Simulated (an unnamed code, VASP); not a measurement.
# Two plane-wave programs on CaAlSiH

INCAR

```
ALGO = Fast ; EDIFF = 1E-7
ENCUT = 520 ; GGA = CA
ISIF = 2 ; ISMEAR = 0
LASPH = T ; LCHARG = F
LREAL = F ; LWAVE = F
NBANDS = 17 ; NELM = 100
PREC = Accurate ; SIGMA = 0.03
```

File KPOINTS:

```
k-points
0
Gamma
  9 9 8
```

POSCAR

```
CaAlSiH
1.0
    4.1578494624      0.0000000000      0.0000000000
   -2.0789247312      3.6008032596      0.0000000000
    0.0000000000      0.0000000000      4.5320194133
Ca Al Si H
1 1 1 1
Direct
    1.0000000000      0.0000000000     -0.0076153543
    0.6666666667      0.3333333333      0.4583131213
    0.3333333333      0.6666666667      0.5924134581
    0.6666666667      0.3333333333      0.0715695219
```

Input for the unnamed code:

```yaml
crystal:
  lattice:
    - [4.1578494624, 0.0, 0.0]
    - [-2.0789247312, 3.6008032596, 0.0]
    - [0.0, 0.0, 4.5320194133]
  atoms:
    - { symbol: Ca, position: [1.0, 0.0, -0.0076153543] }
    - { symbol: Al, position: [0.6666666667, 0.3333333333, 0.4583131213] }
    - { symbol: Si, position: [0.3333333333, 0.6666666667, 0.5924134581] }
    - { symbol: H, position: [0.6666666667, 0.3333333333, 0.0715695219] }
basis:
  ecutwfc: 520.0
kpoints:
  mp_grid: { grid: [9, 9, 8] }
hamiltonian:
  xc: lda
scf:
  occupations: { method: gaussian, width: 0.03 }
output:
  forces: true
  stress: true
  eigenvalues: true
  write_density: true
  write_potential: true
  elf: true
  volumetric_format: npy
```

Change from the starting cell: mode 4 frozen in at +0.118 Å, equal normal strain along x, y and z +0.0167.

Alike in both runs: task single point; functional LDA; k mesh 9 × 9 × 8; occupations gaussian, width 0.03 eV; no spin polarisation.

```csv
,VASP,unnamed code
version,VASP 6.6.1,unnamed code
potentials or method,"VASP PAW LDA potentials, release 64 (Ca_sv, Al, Si, H)","scalar-relativistic, plane waves, PAW"
plane-wave cutoff (eV),520,520
valence electrons in the cell,18,18
```

The unnamed code gave:

```
gap on the k mesh at the Fermi level (eV)       : 0.04
least direct gap on the mesh (eV)               : 1.06
pressure (GPa)                                  : -3.1
largest component of the traceless stress (GPa) : 1.84
rms of the force components (eV/Å)              : 0.165
```

**Question.** What did VASP give for the same quantities?

**Answer.** gap on the k mesh at the Fermi level (eV): 0.04; least direct gap on the mesh (eV): 1.06; pressure (GPa): -3.0; largest component of the traceless stress (GPa): 1.81; rms of the force components (eV/Å): 0.167.

Atom by atom the forces differ by 0.003 eV/Å (rms over components).

Caveats: an odd mesh through Γ misses points on the zone boundary, where band edges often lie.

Cost of the runs:

- unnamed code: 5.9 s of wall time on 1 thread of an Intel Xeon 6975P-C (Granite Rapids), started by `dft run input.yaml --threads 1 --pin off --max-ram 2048MiB --backend cpu --events-out ev --progress --plain --runs-dir out`.

Each run was timed once on a host shared with other jobs, which can slow it. A run may also have computed things that aren't shown. The unnamed code was a development build.
